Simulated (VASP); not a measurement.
# CsK3 (Pm-3m) in VASP: further runs, part 2 of 2

VASP 6.6.1. Earlier steps stand in the parts before.

## Step 3: Single point, r2SCAN

This run uses another cell than the first one, of 89.34 Å³/atom.

Contents of POSCAR:

```
CsK3
1.0
    7.0962693169      0.0000000000      0.0000000000
    0.0000000000      7.0962693169      0.0000000000
    0.0000000000      0.0000000000      7.0962693169
K Cs
3 1
Direct
    0.0000000000      0.5000000000      0.5000000000
    0.5000000000      0.0000000000      0.5000000000
    0.5000000000      0.5000000000      0.0000000000
    0.0000000000      0.0000000000      0.0000000000
```

Contents of INCAR.step1:

```
PREC = Accurate
ENCUT = 520
ISMEAR = -1
SIGMA = 0.1
LREAL = False
LASPH = True
NELM = 60
NBANDS = 26
GGA = PE
ALGO = Normal
EDIFF = 1E-4
LWAVE = True
LCHARG = False
```

Contents of INCAR.step2:

```
PREC = Accurate
ENCUT = 520
EDIFF = 1E-7
ISMEAR = -1
SIGMA = 0.1
LREAL = False
LASPH = True
NELM = 60
ALGO = Normal
ISIF = 2
LWAVE = False
LCHARG = False
METAGGA = R2SCAN
LMIXTAU = True
NBANDS = 26
ISTART = 1
```

Contents of KPOINTS:

```
regular mesh
0
Gamma
  4 4 4
```

Potentials or basis: VASP PAW PBE potentials, release 64 (K_sv, Cs_sv).

Run with:

```sh
$ cat potpaw_PBE.64/K_sv/POTCAR potpaw_PBE.64/Cs_sv/POTCAR > POTCAR
$ cp INCAR.step1 INCAR
$ mpirun -np 1 vasp_std > vasp.out
$ cp INCAR.step2 INCAR
$ mpirun -np 1 vasp_std > vasp.out
```

OUTCAR:

```text
PREC = Accurate
   ENCUT = 520
   EDIFF = 1E-7
   ISMEAR = -1
   LREAL = False
   LASPH = True
   NELM = 60
   ISIF = 2
   METAGGA = R2SCAN
   ISTART = 1

 ion  position               nearest neighbor table
   1  0.000  0.500  0.500-
   2  0.500  0.000  0.500-
   3  0.500  0.500  0.000-
   4  0.000  0.000  0.000-

  LATTYP: Found a simple cubic cell.
 ALAT       =     7.0962693169

  Lattice vectors:

 A1 = (   7.0962693169,   0.0000000000,   0.0000000000)
 A2 = (   0.0000000000,   7.0962693169,   0.0000000000)
 A3 = (   0.0000000000,   0.0000000000,   7.0962693169)

Analysis of symmetry for initial positions (statically):
=====================================================================
 Subroutine PRICEL returns:
 Original cell was already a primitive cell.

 Routine SETGRP: Setting up the symmetry group for a
 simple cubic supercell.

 Subroutine GETGRP returns: Found 48 space group operations
 (whereof 48 operations were pure point group operations)
[... 149 lines left out ...]
  free energy    TOTEN  =       -43.02927502 eV

  energy without entropy =      -42.89234619  energy(sigma->0) =      -42.96081061

 E-fermi :  -0.0059     XC(G=0):  -5.6644

 val. band max:       -0.1336750290   @ k =   0.5000   0.5000   0.2500
 cond. band min:       0.0224365595   @ k =   0.5000   0.5000   0.2500
 fundamental gap:      0.1561115885
 Fermi energy:        -0.0059094874

 k-point     1 :       0.0000    0.0000    0.0000
  band No.  band energies     occupation
      1     -33.8027      2.00000
      2     -33.8012      2.00000
      3     -33.8012      2.00000
      4     -24.6247      2.00000
      5     -16.5141      2.00000
      6     -16.5141      2.00000
[... 279 lines left out ...]
     25       3.2711      0.00000
     26       3.2711      0.00000

------------------------ aborting loop because EDIFF is reached ----------------------------------------

  FORCE on cell =-STRESS in cart. coord.  units (eV):
  Direction    XX          YY          ZZ          XY          YZ          ZX
  --------------------------------------------------------------------------------------
  -------------------------------------------------------------------------------------
  Total       -0.1266925     -0.1266925     -0.1266925     -0.0000000     -0.0000000     -0.0000000
  in kB       -0.5680298     -0.5680298     -0.5680298     -0.0000000     -0.0000000     -0.0000000
  external PRESSURE =      -0.5680298 kB  Pullay stress =       0.0000000 kB

 VOLUME and BASIS-vectors are now :
 -----------------------------------------------------------------------------
  energy-cutoff  :      520.00
  volume of cell :      357.35
      direct lattice vectors                 reciprocal lattice vectors
     7.096269317  0.000000000  0.000000000     0.140919116  0.000000000  0.000000000
     0.000000000  7.096269317  0.000000000     0.000000000  0.140919116  0.000000000
     0.000000000  0.000000000  7.096269317     0.000000000  0.000000000  0.140919116

 POSITION                                       TOTAL-FORCE (eV/Angst)
 -----------------------------------------------------------------------------------
      0.00000      3.54813      3.54813         0.000000      0.000000      0.000000
      3.54813      0.00000      3.54813         0.000000      0.000000      0.000000
      3.54813      3.54813      0.00000         0.000000      0.000000      0.000000
      0.00000      0.00000      0.00000         0.000000      0.000000      0.000000
 -----------------------------------------------------------------------------------
    total drift:                                0.000000      0.000000      0.000000

  FREE ENERGIE OF THE ION-ELECTRON SYSTEM (eV)
  ---------------------------------------------------
  free  energy   TOTEN  =       -43.0292750220 eV

  energy  without entropy=      -42.8923461942  energy(sigma->0) =      -42.96081061
```

OUTCAR.step1:

```text
PREC = Accurate
   ENCUT = 520
   ISMEAR = -1
   LREAL = False
   LASPH = True
   NELM = 60
[... 500 lines left out ...]
      3.54813      0.00000      3.54813         0.000000      0.000000      0.000000
      3.54813      3.54813      0.00000         0.000000      0.000000      0.000000
      0.00000      0.00000      0.00000         0.000000      0.000000      0.000000
 -----------------------------------------------------------------------------------
    total drift:                                0.000000      0.000000      0.000000

  FREE ENERGIE OF THE ION-ELECTRON SYSTEM (eV)
  ---------------------------------------------------
  free  energy   TOTEN  =        -3.9757719470 eV

  energy  without entropy=       -3.8328669269  energy(sigma->0) =       -3.90431944
```

Run time: 15 min. Hardware: 1 thread of Oxide Virtual Turin-like, shared host; peak memory 0.43 GiB.

Results:

```yaml
Free_energy: -43.0293 eV
Pressure: -0.1 GPa
Band_gap_on_the_k_mesh: zero (bands 18 and 19 overlap by 0.85 eV)
```

Caveat: the PAW data sets were made with another functional, which shifts forces and pressure a little; spin-orbit coupling is left out, which moves the levels of the heavy elements.

## Step 4: Single point, r2SCAN

This run uses another cell than the first one, of 91.66 Å³/atom.

Contents of POSCAR:

```
CsK3
1.0
    7.1571844794      0.0000000000      0.0000000000
    0.0000000000      7.1571844794      0.0000000000
    0.0000000000      0.0000000000      7.1571844794
K Cs
3 1
Direct
    0.0000000000      0.5000000000      0.5000000000
    0.5000000000      0.0000000000      0.5000000000
    0.5000000000      0.5000000000      0.0000000000
    0.0000000000      0.0000000000      0.0000000000
```

Contents of INCAR.step1:

```
SYSTEM = CsK3
PREC = Accurate
ENCUT = 520
ISMEAR = -1
SIGMA = 0.1
LREAL = .False.
LASPH = .True.
NELM = 100
NBANDS = 26
GGA = PE
ALGO = Normal
EDIFF = 1E-4
LWAVE = .True.
LCHARG = .False.
```

Contents of INCAR.step2:

```
SYSTEM = CsK3
PREC = Accurate
ENCUT = 520
EDIFF = 1E-7
ISMEAR = -1
SIGMA = 0.1
LREAL = .False.
LASPH = .True.
NELM = 100
ALGO = Normal
ISIF = 2
LWAVE = .False.
LCHARG = .False.
METAGGA = R2SCAN
LMIXTAU = .True.
NBANDS = 26
ISTART = 1
```

Contents of KPOINTS:

```
regular mesh
0
Gamma
  4 4 4
  0 0 0
```

Run with:

```sh
$ cat potpaw_PBE.64/K_sv/POTCAR potpaw_PBE.64/Cs_sv/POTCAR > POTCAR
$ cp INCAR.step1 INCAR
$ mpirun -np 1 vasp_std > vasp.out
$ cp INCAR.step2 INCAR
$ mpirun -np 1 vasp_std > vasp.out
```

It took 14 min on 1 thread of Oxide Virtual Turin-like, shared host; peak memory 0.43 GiB.

It converged, with:

```yaml
Free_energy: -43.0252 eV
Pressure: -0.1 GPa
Band_gap_on_the_k_mesh: zero (bands 18 and 19 overlap by 0.87 eV)
```

Levels at points of the mesh, in eV from the Fermi level:
| k point | band 14 | band 15 | band 16 | band 17 | band 18 | band 19 | band 20 | band 21 | band 22 | band 23 |
| --- | --- | --- | --- | --- | --- | --- | --- | --- | --- | --- |
| (0.00, 0.00, 0.00) | -11.07 | -11.07 | -11.07 | -2.02 | 0.60 | 0.60 | 1.21 | 1.31 | 1.31 | 1.31 |
| (0.50, 0.00, 0.00) | -11.07 | -11.07 | -11.07 | -1.14 | -1.12 | 0.97 | 1.31 | 1.31 | 1.56 | 1.89 |
| (0.50, 0.50, 0.00) | -11.07 | -11.07 | -11.07 | -0.49 | -0.27 | -0.27 | -0.22 | 1.69 | 1.69 | 2.07 |
| (0.50, 0.50, 0.50) | -11.07 | -11.07 | -11.07 | 0.15 | 0.15 | 0.15 | 0.36 | 0.57 | 0.57 | 0.57 |

Caveat: the PAW data sets were made with another functional, which shifts forces and pressure a little; spin-orbit coupling is left out, which moves the levels of the heavy elements.

## Step 5: Single point, r2SCAN

This run uses another cell than the first one, of 93.98 Å³/atom.

Contents of POSCAR:

```
CsK3
1.0
    7.2170800212      0.0000000000      0.0000000000
    0.0000000000      7.2170800212      0.0000000000
    0.0000000000      0.0000000000      7.2170800212
K Cs
3 1
Direct
    0.0000000000      0.5000000000      0.5000000000
    0.5000000000      0.0000000000      0.5000000000
    0.5000000000      0.5000000000      0.0000000000
    0.0000000000      0.0000000000      0.0000000000
```

Contents of INCAR.step1:

```
ALGO = Normal
EDIFF = 1E-4
ENCUT = 520
GGA = PE
ISMEAR = -1
LASPH = T
LCHARG = F
LREAL = F
LWAVE = T
NBANDS = 26
NELM = 80
PREC = Accurate
SIGMA = 0.1
```

Contents of INCAR.step2:

```
ALGO = Normal
EDIFF = 1E-6
ENCUT = 520
ISIF = 2
ISMEAR = -1
ISTART = 1
LASPH = T
LCHARG = F
LMIXTAU = T
LREAL = F
LWAVE = F
METAGGA = R2SCAN
NBANDS = 26
NELM = 80
PREC = Accurate
SIGMA = 0.1
```

Contents of KPOINTS:

```
k-points
0
Gamma
  4 4 4
```

Run with:

```sh
$ cat potpaw_PBE.64/K_sv/POTCAR potpaw_PBE.64/Cs_sv/POTCAR > POTCAR
$ cp INCAR.step1 INCAR
$ mpirun -np 1 vasp_std > vasp.out
$ cp INCAR.step2 INCAR
$ mpirun -np 1 vasp_std > vasp.out
```

Run time: 18 min. Hardware: 1 thread of Oxide Virtual Turin-like, shared host; peak memory 0.42 GiB.

Results (log left out):

* Free energy: -43.0177 eV
* Pressure: -0.2 GPa
* Band gap on the k mesh: zero (bands 18 and 19 overlap by 0.88 eV)

Levels at points of the mesh, in eV from the Fermi level:
```tsv
k point	band 14	band 15	band 16	band 17	band 18	band 19	band 20	band 21	band 22	band 23
(0.00, 0.00, 0.00)	-11.08	-11.08	-11.08	-1.99	0.61	0.61	1.21	1.28	1.28	1.28
(0.50, 0.00, 0.00)	-11.08	-11.08	-11.08	-1.12	-1.10	0.98	1.31	1.31	1.55	1.86
(0.50, 0.50, 0.00)	-11.08	-11.08	-11.08	-0.48	-0.27	-0.27	-0.21	1.69	1.69	2.06
(0.50, 0.50, 0.50)	-11.08	-11.08	-11.08	0.16	0.16	0.16	0.36	0.56	0.56	0.56
```

Caveat: the PAW data sets were made with another functional, which shifts forces and pressure a little; spin-orbit coupling is left out, which moves the levels of the heavy elements.

## Step 6: The runs side by side

```tsv
cell	gap on the mesh (eV)	pressure (GPa)
a = 7.034 Å, 4 atoms	none	0.0
a = 7.096 Å, 4 atoms	none	-0.1
a = 7.157 Å, 4 atoms	none	-0.1
a = 7.217 Å, 4 atoms	none	-0.2
```

Alike in all rows: task single point; level r2SCAN; potentials or basis VASP PAW PBE potentials, release 64 (K_sv, Cs_sv); no spin polarisation; k mesh 4 × 4 × 4; cutoff (eV) 520; smearing fermi-dirac 0.1 eV.

Caveats: the PAW data sets were made with another functional, which shifts forces and pressure a little; spin-orbit coupling is left out, which moves the levels of the heavy elements.

Total energies depend on the potentials used, so only differences within one code and one set of settings carry meaning.

The gap in the log of VASP goes by the Fermi energy; the results here count the filled bands.